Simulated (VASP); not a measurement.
# LaAs (P4/mmm) in VASP: further runs, part 3 of 7

VASP 6.6.1. Earlier steps stand in the parts before.

## Step 32: Equation of state, PBE, 26.56 Å³/atom

Contents of INCAR:

```
SYSTEM = LaAs
PREC = Accurate
ENCUT = 350
EDIFF = 1E-6
ISMEAR = 1
SIGMA = 0.2
LREAL = .FALSE.
LASPH = .TRUE.
NELM = 100
ALGO = Normal
ISIF = 2
LWAVE = .FALSE.
LCHARG = .FALSE.
GGA = PE
ADDGRID = .FALSE.
```

Contents of KPOINTS:

```
regular mesh
0
G
  9 9 10
  0 0 0
```

Contents of POSCAR:

```
LaAs
1.0
    3.9398090666      0.0000000000      0.0000000000
    0.0000000000      3.9398090666      0.0000000000
    0.0000000000      0.0000000000      3.4222708356
La As
1 1
Direct
    0.0000000000      0.0000000000      0.0000000000
    0.5000000000      0.5000000000      0.5000000000
```

Run with:

```
> cat potpaw_PBE.64/La/POTCAR potpaw_PBE.64/As/POTCAR > POTCAR
> mpirun -np 1 vasp_std > vasp.out
```

Run time: 28 s. Hardware: 1 thread of AMD EPYC 7R13 (Zen 3), shared host; peak memory 0.15 GiB.

These settings aren't checked as converged: the numbers below hold their error.

Results:

| Property | Result |
| --- | --- |
| Free energy | -11.9314 eV |
| Pressure | -2.0 GPa |
| Band gap on the k mesh | none (metal or under the smearing width) |

## Step 33: Equation of state, PBE, 25.01 Å³/atom

Edit INCAR of step 32 so:

```diff
@@ -2,3 +2,3 @@
 PREC = Accurate
-ENCUT = 350
+ENCUT = 200
 EDIFF = 1E-6
```

Contents of KPOINTS:

```
regular mesh
0
G
  12 12 14
  0 0 0
```

Contents of POSCAR:

```
LaAs
1.0
    3.8617724370      0.0000000000      0.0000000000
    0.0000000000      3.8617724370      0.0000000000
    0.0000000000      0.0000000000      3.3544851949
La As
1 1
Direct
    0.0000000000      0.0000000000      0.0000000000
    0.5000000000      0.5000000000      0.5000000000
```

Potentials or basis: VASP PAW PBE potentials, release 64 (La, As).

Run with:

```
> cat potpaw_PBE.64/La/POTCAR potpaw_PBE.64/As/POTCAR > POTCAR
> mpirun -np 1 vasp_std > vasp.out
```

Run time: 29 s. Hardware: 1 thread of AMD EPYC 7R13 (Zen 3), shared host; peak memory 0.13 GiB.

The run converged, but a check on its numbers failed (symmetry, net force, bounds or a known fault of this set-up), so they aren't taken as properties of the crystal.

Caveat: the cutoff lies under the usual one of these potentials, so the numbers hold a large basis-set error.

## Step 34: Equation of state, PBE, 26.56 Å³/atom

INCAR is that of step 33.

KPOINTS is that of step 33.

Contents of POSCAR:

```
LaAs
1.0
    3.9398090666      0.0000000000      0.0000000000
    0.0000000000      3.9398090666      0.0000000000
    0.0000000000      0.0000000000      3.4222708356
La As
1 1
Direct
    0.0000000000      0.0000000000      0.0000000000
    0.5000000000      0.5000000000      0.5000000000
```

Run with:

```
> cat potpaw_PBE.64/La/POTCAR potpaw_PBE.64/As/POTCAR > POTCAR
> mpirun -np 1 vasp_std > vasp.out
```

It took 26 s on 1 thread of AMD EPYC 7R13 (Zen 3), shared host; peak memory 0.13 GiB.

The run converged, but a check on its numbers failed (symmetry, net force, bounds or a known fault of this set-up), so they aren't taken as properties of the crystal.

Caveat: the cutoff lies under the usual one of these potentials, so the numbers hold a large basis-set error.

## Step 35: Equation of state, PBE, 25.01 Å³/atom

Edit INCAR of step 34 so:

```diff
@@ -2,3 +2,3 @@
 PREC = Accurate
-ENCUT = 200
+ENCUT = 500
 EDIFF = 1E-6
```

Contents of KPOINTS:

```
regular mesh
0
G
  8 8 9
  0 0 0
```

Contents of POSCAR:

```
LaAs
1.0
    3.8617724370      0.0000000000      0.0000000000
    0.0000000000      3.8617724370      0.0000000000
    0.0000000000      0.0000000000      3.3544851949
La As
1 1
Direct
    0.0000000000      0.0000000000      0.0000000000
    0.5000000000      0.5000000000      0.5000000000
```

Run with:

```
> cat potpaw_PBE.64/La/POTCAR potpaw_PBE.64/As/POTCAR > POTCAR
> mpirun -np 1 vasp_std > vasp.out
```

Wall time 38 s (1 thread of AMD EPYC 7R13 (Zen 3), shared host); peak memory 0.17 GiB.

The run converged, but some of its settings lie outside the range that counts as converged, so its numbers aren't taken as properties of the crystal.

What came out:

```yaml
Free_energy: -11.9316 eV
Pressure: 2.1 GPa
Band_gap_on_the_k_mesh: none (metal or under the smearing width)
```

## Step 36: Equation of state, PBE, 26.56 Å³/atom

INCAR is that of step 35.

KPOINTS is that of step 35.

Contents of POSCAR:

```
LaAs
1.0
    3.9398090666      0.0000000000      0.0000000000
    0.0000000000      3.9398090666      0.0000000000
    0.0000000000      0.0000000000      3.4222708356
La As
1 1
Direct
    0.0000000000      0.0000000000      0.0000000000
    0.5000000000      0.5000000000      0.5000000000
```

Potentials or basis: VASP PAW PBE potentials, release 64 (La, As).

Run with:

```
> cat potpaw_PBE.64/La/POTCAR potpaw_PBE.64/As/POTCAR > POTCAR
> mpirun -np 1 vasp_std > vasp.out
```

Wall time 52 s (1 thread of AMD EPYC 7R13 (Zen 3), shared host); peak memory 0.19 GiB.

These settings aren't checked as converged: the numbers below hold their error.

Results:

```
Free energy            : -11.9312 eV
Pressure               : -1.9 GPa
Band gap on the k mesh : none (metal or under the smearing width)
```

## Step 37: Equation of state, PBE, 25.01 Å³/atom

Edit INCAR of step 36 so:

```diff
@@ -2,3 +2,3 @@
 PREC = Accurate
-ENCUT = 500
+ENCUT = 400
 EDIFF = 1E-6
```

Contents of KPOINTS:

```
regular mesh
0
G
  9 9 10
  0 0 0
```

Contents of POSCAR:

```
LaAs
1.0
    3.8617724370      0.0000000000      0.0000000000
    0.0000000000      3.8617724370      0.0000000000
    0.0000000000      0.0000000000      3.3544851949
La As
1 1
Direct
    0.0000000000      0.0000000000      0.0000000000
    0.5000000000      0.5000000000      0.5000000000
```

Run with:

```
> cat potpaw_PBE.64/La/POTCAR potpaw_PBE.64/As/POTCAR > POTCAR
> mpirun -np 1 vasp_std > vasp.out
```

Run time: 40 s. Hardware: 1 thread of AMD EPYC 7R13 (Zen 3), shared host; peak memory 0.16 GiB.

These settings aren't checked as converged: the numbers below hold their error.

Results:

```yaml
Free_energy: -11.9333 eV
Pressure: 2.1 GPa
Band_gap_on_the_k_mesh: none (metal or under the smearing width)
```

## Step 38: Equation of state, PBE, 26.56 Å³/atom

INCAR is that of step 37.

KPOINTS is that of step 37.

Contents of POSCAR:

```
LaAs
1.0
    3.9398090666      0.0000000000      0.0000000000
    0.0000000000      3.9398090666      0.0000000000
    0.0000000000      0.0000000000      3.4222708356
La As
1 1
Direct
    0.0000000000      0.0000000000      0.0000000000
    0.5000000000      0.5000000000      0.5000000000
```

Run with:

```
> cat potpaw_PBE.64/La/POTCAR potpaw_PBE.64/As/POTCAR > POTCAR
> mpirun -np 1 vasp_std > vasp.out
```

It took 38 s on 1 thread of AMD EPYC 7R13 (Zen 3), shared host; peak memory 0.17 GiB.

These settings aren't checked as converged: the numbers below hold their error.

Results:

* Free energy: -11.9330 eV
* Pressure: -1.9 GPa
* Band gap on the k mesh: none (metal or under the smearing width)

## Step 39: Equation of state, PBE, 25.01 Å³/atom

Edit INCAR of step 38 so:

```diff
@@ -2,3 +2,3 @@
 PREC = Accurate
-ENCUT = 400
+ENCUT = 300
 EDIFF = 1E-6
```

Contents of KPOINTS:

```
regular mesh
0
G
  11 11 12
  0 0 0
```

Contents of POSCAR:

```
LaAs
1.0
    3.8617724370      0.0000000000      0.0000000000
    0.0000000000      3.8617724370      0.0000000000
    0.0000000000      0.0000000000      3.3544851949
La As
1 1
Direct
    0.0000000000      0.0000000000      0.0000000000
    0.5000000000      0.5000000000      0.5000000000
```

Potentials or basis: VASP PAW PBE potentials, release 64 (La, As).

Run with:

```
> cat potpaw_PBE.64/La/POTCAR potpaw_PBE.64/As/POTCAR > POTCAR
> mpirun -np 1 vasp_std > vasp.out
```

Wall time 42 s (1 thread of AMD EPYC 7R13 (Zen 3), shared host); peak memory 0.15 GiB.

These settings aren't checked as converged: the numbers below hold their error.

What came out:

* Free energy: -11.9354 eV
* Pressure: 2.0 GPa
* Band gap on the k mesh: none (metal or under the smearing width)

## Step 40: Equation of state, PBE, 26.56 Å³/atom

INCAR is that of step 39.

KPOINTS is that of step 39.

Contents of POSCAR:

```
LaAs
1.0
    3.9398090666      0.0000000000      0.0000000000
    0.0000000000      3.9398090666      0.0000000000
    0.0000000000      0.0000000000      3.4222708356
La As
1 1
Direct
    0.0000000000      0.0000000000      0.0000000000
    0.5000000000      0.5000000000      0.5000000000
```

Run with:

```
> cat potpaw_PBE.64/La/POTCAR potpaw_PBE.64/As/POTCAR > POTCAR
> mpirun -np 1 vasp_std > vasp.out
```

Run time: 36 s. Hardware: 1 thread of AMD EPYC 7R13 (Zen 3), shared host; peak memory 0.16 GiB.

The run converged, but some of its settings lie outside the range that counts as converged, so its numbers aren't taken as properties of the crystal.

What came out:

* Free energy: -11.9355 eV
* Pressure: -2.1 GPa
* Band gap on the k mesh: none (metal or under the smearing width)

## Step 41: Equation of state, PBE, 25.01 Å³/atom

Edit INCAR of step 40 so:

```diff
@@ -2,3 +2,3 @@
 PREC = Accurate
-ENCUT = 300
+ENCUT = 600
 EDIFF = 1E-6
```

Contents of KPOINTS:

```
regular mesh
0
G
  8 8 9
  0 0 0
```

Contents of POSCAR:

```
LaAs
1.0
    3.8617724370      0.0000000000      0.0000000000
    0.0000000000      3.8617724370      0.0000000000
    0.0000000000      0.0000000000      3.3544851949
La As
1 1
Direct
    0.0000000000      0.0000000000      0.0000000000
    0.5000000000      0.5000000000      0.5000000000
```

Run with:

```
> cat potpaw_PBE.64/La/POTCAR potpaw_PBE.64/As/POTCAR > POTCAR
> mpirun -np 1 vasp_std > vasp.out
```

It took 61 s on 1 thread of AMD EPYC 7R13 (Zen 3), shared host; peak memory 0.21 GiB.

The run converged, but some of its settings lie outside the range that counts as converged, so its numbers aren't taken as properties of the crystal.

Results:

```
Free energy            : -11.9323 eV
Pressure               : 2.1 GPa
Band gap on the k mesh : none (metal or under the smearing width)
```

## Step 42: Equation of state, PBE, 26.56 Å³/atom

INCAR is that of step 41.

KPOINTS is that of step 41.

Contents of POSCAR:

```
LaAs
1.0
    3.9398090666      0.0000000000      0.0000000000
    0.0000000000      3.9398090666      0.0000000000
    0.0000000000      0.0000000000      3.4222708356
La As
1 1
Direct
    0.0000000000      0.0000000000      0.0000000000
    0.5000000000      0.5000000000      0.5000000000
```

Potentials or basis: VASP PAW PBE potentials, release 64 (La, As).

Run with:

```
> cat potpaw_PBE.64/La/POTCAR potpaw_PBE.64/As/POTCAR > POTCAR
> mpirun -np 1 vasp_std > vasp.out
```

Wall time 59 s (1 thread of AMD EPYC 7R13 (Zen 3), shared host); peak memory 0.22 GiB.

These settings aren't checked as converged: the numbers below hold their error.

Results:

```yaml
Free_energy: -11.9318 eV
Pressure: -1.9 GPa
Band_gap_on_the_k_mesh: none (metal or under the smearing width)
```

## Step 43: Equation of state, PBE, 25.01 Å³/atom

Edit INCAR of step 42 so:

```diff
@@ -2,3 +2,3 @@
 PREC = Accurate
-ENCUT = 600
+ENCUT = 500
 EDIFF = 1E-6
```

Contents of KPOINTS:

```
regular mesh
0
G
  9 9 10
  0 0 0
```

Contents of POSCAR:

```
LaAs
1.0
    3.8617724370      0.0000000000      0.0000000000
    0.0000000000      3.8617724370      0.0000000000
    0.0000000000      0.0000000000      3.3544851949
La As
1 1
Direct
    0.0000000000      0.0000000000      0.0000000000
    0.5000000000      0.5000000000      0.5000000000
```

Run with:

```
> cat potpaw_PBE.64/La/POTCAR potpaw_PBE.64/As/POTCAR > POTCAR
> mpirun -np 1 vasp_std > vasp.out
```

It took 42 s on 1 thread of AMD EPYC 7R13 (Zen 3), shared host; peak memory 0.19 GiB.

These settings aren't checked as converged: the numbers below hold their error.

Results:

```
Free energy            : -11.9341 eV
Pressure               : 2.1 GPa
Band gap on the k mesh : none (metal or under the smearing width)
```

## Step 44: Equation of state, PBE, 26.56 Å³/atom

INCAR is that of step 43.

KPOINTS is that of step 43.

Contents of POSCAR:

```
LaAs
1.0
    3.9398090666      0.0000000000      0.0000000000
    0.0000000000      3.9398090666      0.0000000000
    0.0000000000      0.0000000000      3.4222708356
La As
1 1
Direct
    0.0000000000      0.0000000000      0.0000000000
    0.5000000000      0.5000000000      0.5000000000
```

Run with:

```
> cat potpaw_PBE.64/La/POTCAR potpaw_PBE.64/As/POTCAR > POTCAR
> mpirun -np 1 vasp_std > vasp.out
```

It took 51 s on 1 thread of AMD EPYC 7R13 (Zen 3), shared host; peak memory 0.2 GiB.

The run converged, but some of its settings lie outside the range that counts as converged, so its numbers aren't taken as properties of the crystal.

What came out:

| Item | Value |
| --- | --- |
| Free energy | -11.9337 eV |
| Pressure | -1.9 GPa |
| Band gap on the k mesh | none (metal or under the smearing width) |

## Step 45: Equation of state, PBE, 25.01 Å³/atom

Edit INCAR of step 44 so:

```diff
@@ -2,3 +2,3 @@
 PREC = Accurate
-ENCUT = 500
+ENCUT = 350
 EDIFF = 1E-6
```

Contents of KPOINTS:

```
regular mesh
0
G
  11 11 12
  0 0 0
```

Contents of POSCAR:

```
LaAs
1.0
    3.8617724370      0.0000000000      0.0000000000
    0.0000000000      3.8617724370      0.0000000000
    0.0000000000      0.0000000000      3.3544851949
La As
1 1
Direct
    0.0000000000      0.0000000000      0.0000000000
    0.5000000000      0.5000000000      0.5000000000
```

Potentials or basis: VASP PAW PBE potentials, release 64 (La, As).

Run with:

```
> cat potpaw_PBE.64/La/POTCAR potpaw_PBE.64/As/POTCAR > POTCAR
> mpirun -np 1 vasp_std > vasp.out
```

Run time: 40 s. Hardware: 1 thread of AMD EPYC 7R13 (Zen 3), shared host; peak memory 0.16 GiB.

These settings aren't checked as converged: the numbers below hold their error.

What came out:

- Free energy: -11.9382 eV
- Pressure: 2.1 GPa
- Band gap on the k mesh: none (metal or under the smearing width)

## Step 46: Equation of state, PBE, 26.56 Å³/atom

INCAR is that of step 45.

KPOINTS is that of step 45.

Contents of POSCAR:

```
LaAs
1.0
    3.9398090666      0.0000000000      0.0000000000
    0.0000000000      3.9398090666      0.0000000000
    0.0000000000      0.0000000000      3.4222708356
La As
1 1
Direct
    0.0000000000      0.0000000000      0.0000000000
    0.5000000000      0.5000000000      0.5000000000
```

Run with:

```
> cat potpaw_PBE.64/La/POTCAR potpaw_PBE.64/As/POTCAR > POTCAR
> mpirun -np 1 vasp_std > vasp.out
```

Run time: 44 s. Hardware: 1 thread of AMD EPYC 7R13 (Zen 3), shared host; peak memory 0.17 GiB.

The run converged, but some of its settings lie outside the range that counts as converged, so its numbers aren't taken as properties of the crystal.

What came out:

```
Free energy            : -11.9382 eV
Pressure               : -2.0 GPa
Band gap on the k mesh : none (metal or under the smearing width)
```

## Step 47: Equation of state, PBE, 25.01 Å³/atom

Edit INCAR of step 46 so:

```diff
@@ -2,3 +2,3 @@
 PREC = Accurate
-ENCUT = 350
+ENCUT = 300
 EDIFF = 1E-6
```

Contents of KPOINTS:

```
regular mesh
0
G
  12 12 14
  0 0 0
```

Contents of POSCAR:

```
LaAs
1.0
    3.8617724370      0.0000000000      0.0000000000
    0.0000000000      3.8617724370      0.0000000000
    0.0000000000      0.0000000000      3.3544851949
La As
1 1
Direct
    0.0000000000      0.0000000000      0.0000000000
    0.5000000000      0.5000000000      0.5000000000
```

Run with:

```
> cat potpaw_PBE.64/La/POTCAR potpaw_PBE.64/As/POTCAR > POTCAR
> mpirun -np 1 vasp_std > vasp.out
```

It took 67 s on 1 thread of AMD EPYC 7R13 (Zen 3), shared host; peak memory 0.18 GiB.

These settings aren't checked as converged: the numbers below hold their error.

Results:

```
Free energy            : -11.9372 eV
Pressure               : 2.0 GPa
Band gap on the k mesh : none (metal or under the smearing width)
```

## Step 48: Equation of state, PBE, 26.56 Å³/atom

INCAR is that of step 47.

KPOINTS is that of step 47.

Contents of POSCAR:

```
LaAs
1.0
    3.9398090666      0.0000000000      0.0000000000
    0.0000000000      3.9398090666      0.0000000000
    0.0000000000      0.0000000000      3.4222708356
La As
1 1
Direct
    0.0000000000      0.0000000000      0.0000000000
    0.5000000000      0.5000000000      0.5000000000
```

Potentials or basis: VASP PAW PBE potentials, release 64 (La, As).

Run with:

```
> cat potpaw_PBE.64/La/POTCAR potpaw_PBE.64/As/POTCAR > POTCAR
> mpirun -np 1 vasp_std > vasp.out
```

Run time: 53 s. Hardware: 1 thread of AMD EPYC 7R13 (Zen 3), shared host; peak memory 0.19 GiB.

The run converged, but some of its settings lie outside the range that counts as converged, so its numbers aren't taken as properties of the crystal.

What came out:

```
Free energy            : -11.9381 eV
Pressure               : -2.0 GPa
Band gap on the k mesh : none (metal or under the smearing width)
```

## Step 49: Equation of state, PBE, 25.01 Å³/atom

Edit INCAR of step 48 so:

```diff
@@ -2,3 +2,3 @@
 PREC = Accurate
-ENCUT = 300
+ENCUT = 200
 EDIFF = 1E-6
```

Contents of KPOINTS:

```
regular mesh
0
G
  15 15 17
  0 0 0
```

Contents of POSCAR:

```
LaAs
1.0
    3.8617724370      0.0000000000      0.0000000000
    0.0000000000      3.8617724370      0.0000000000
    0.0000000000      0.0000000000      3.3544851949
La As
1 1
Direct
    0.0000000000      0.0000000000      0.0000000000
    0.5000000000      0.5000000000      0.5000000000
```

Run with:

```
> cat potpaw_PBE.64/La/POTCAR potpaw_PBE.64/As/POTCAR > POTCAR
> mpirun -np 1 vasp_std > vasp.out
```

It took 34 s on 1 thread of AMD EPYC 7R13 (Zen 3), shared host; peak memory 0.15 GiB.

The run converged, but a check on its numbers failed (symmetry, net force, bounds or a known fault of this set-up), so they aren't taken as properties of the crystal.

Caveat: the cutoff lies under the usual one of these potentials, so the numbers hold a large basis-set error.

## Step 50: Equation of state, PBE, 26.56 Å³/atom

INCAR is that of step 49.

KPOINTS is that of step 49.

Contents of POSCAR:

```
LaAs
1.0
    3.9398090666      0.0000000000      0.0000000000
    0.0000000000      3.9398090666      0.0000000000
    0.0000000000      0.0000000000      3.4222708356
La As
1 1
Direct
    0.0000000000      0.0000000000      0.0000000000
    0.5000000000      0.5000000000      0.5000000000
```

Run with:

```
> cat potpaw_PBE.64/La/POTCAR potpaw_PBE.64/As/POTCAR > POTCAR
> mpirun -np 1 vasp_std > vasp.out
```

Wall time 38 s (1 thread of AMD EPYC 7R13 (Zen 3), shared host); peak memory 0.16 GiB.

The run converged, but a check on its numbers failed (symmetry, net force, bounds or a known fault of this set-up), so they aren't taken as properties of the crystal.

Caveat: the cutoff lies under the usual one of these potentials, so the numbers hold a large basis-set error.

## Step 51: Equation of state, PBE, 25.01 Å³/atom

Edit INCAR of step 50 so:

```diff
@@ -2,3 +2,3 @@
 PREC = Accurate
-ENCUT = 200
+ENCUT = 400
 EDIFF = 1E-6
```

Contents of KPOINTS:

```
regular mesh
0
G
  11 11 12
  0 0 0
```

Contents of POSCAR:

```
LaAs
1.0
    3.8617724370      0.0000000000      0.0000000000
    0.0000000000      3.8617724370      0.0000000000
    0.0000000000      0.0000000000      3.3544851949
La As
1 1
Direct
    0.0000000000      0.0000000000      0.0000000000
    0.5000000000      0.5000000000      0.5000000000
```

Potentials or basis: VASP PAW PBE potentials, release 64 (La, As).

Run with:

```
> cat potpaw_PBE.64/La/POTCAR potpaw_PBE.64/As/POTCAR > POTCAR
> mpirun -np 1 vasp_std > vasp.out
```

Run time: 66 s. Hardware: 1 thread of AMD EPYC 7R13 (Zen 3), shared host; peak memory 0.19 GiB.

The run converged, but some of its settings lie outside the range that counts as converged, so its numbers aren't taken as properties of the crystal.

What came out:

```yaml
Free_energy: -11.9399 eV
Pressure: 2.1 GPa
Band_gap_on_the_k_mesh: none (metal or under the smearing width)
```

## Step 52: Equation of state, PBE, 26.56 Å³/atom

INCAR is that of step 51.

KPOINTS is that of step 51.

Contents of POSCAR:

```
LaAs
1.0
    3.9398090666      0.0000000000      0.0000000000
    0.0000000000      3.9398090666      0.0000000000
    0.0000000000      0.0000000000      3.4222708356
La As
1 1
Direct
    0.0000000000      0.0000000000      0.0000000000
    0.5000000000      0.5000000000      0.5000000000
```

Run with:

```
> cat potpaw_PBE.64/La/POTCAR potpaw_PBE.64/As/POTCAR > POTCAR
> mpirun -np 1 vasp_std > vasp.out
```

Run time: 67 s. Hardware: 1 thread of AMD EPYC 7R13 (Zen 3), shared host; peak memory 0.2 GiB.

The run converged, but some of its settings lie outside the range that counts as converged, so its numbers aren't taken as properties of the crystal.

Results:

| Item | Value |
| --- | --- |
| Free energy | -11.9398 eV |
| Pressure | -1.9 GPa |
| Band gap on the k mesh | none (metal or under the smearing width) |

## Step 53: Equation of state, PBE, 25.01 Å³/atom

Edit INCAR of step 52 so:

```diff
@@ -5,3 +5,3 @@
 ISMEAR = 1
-SIGMA = 0.2
+SIGMA = 0.4
 LREAL = .FALSE.
```

KPOINTS is that of step 52.

Contents of POSCAR:

```
LaAs
1.0
    3.8617724370      0.0000000000      0.0000000000
    0.0000000000      3.8617724370      0.0000000000
    0.0000000000      0.0000000000      3.3544851949
La As
1 1
Direct
    0.0000000000      0.0000000000      0.0000000000
    0.5000000000      0.5000000000      0.5000000000
```

Run with:

```
> cat potpaw_PBE.64/La/POTCAR potpaw_PBE.64/As/POTCAR > POTCAR
> mpirun -np 1 vasp_std > vasp.out
```

Run time: 76 s. Hardware: 1 thread of AMD EPYC 7R13 (Zen 3), shared host; peak memory 0.2 GiB.

The run converged, but some of its settings lie outside the range that counts as converged, so its numbers aren't taken as properties of the crystal.

Results:

| Item | Value |
| --- | --- |
| Free energy | -11.9388 eV |
| Pressure | 2.1 GPa |
| Band gap on the k mesh | none (metal or under the smearing width) |

(Continued in part 4 of 7.)
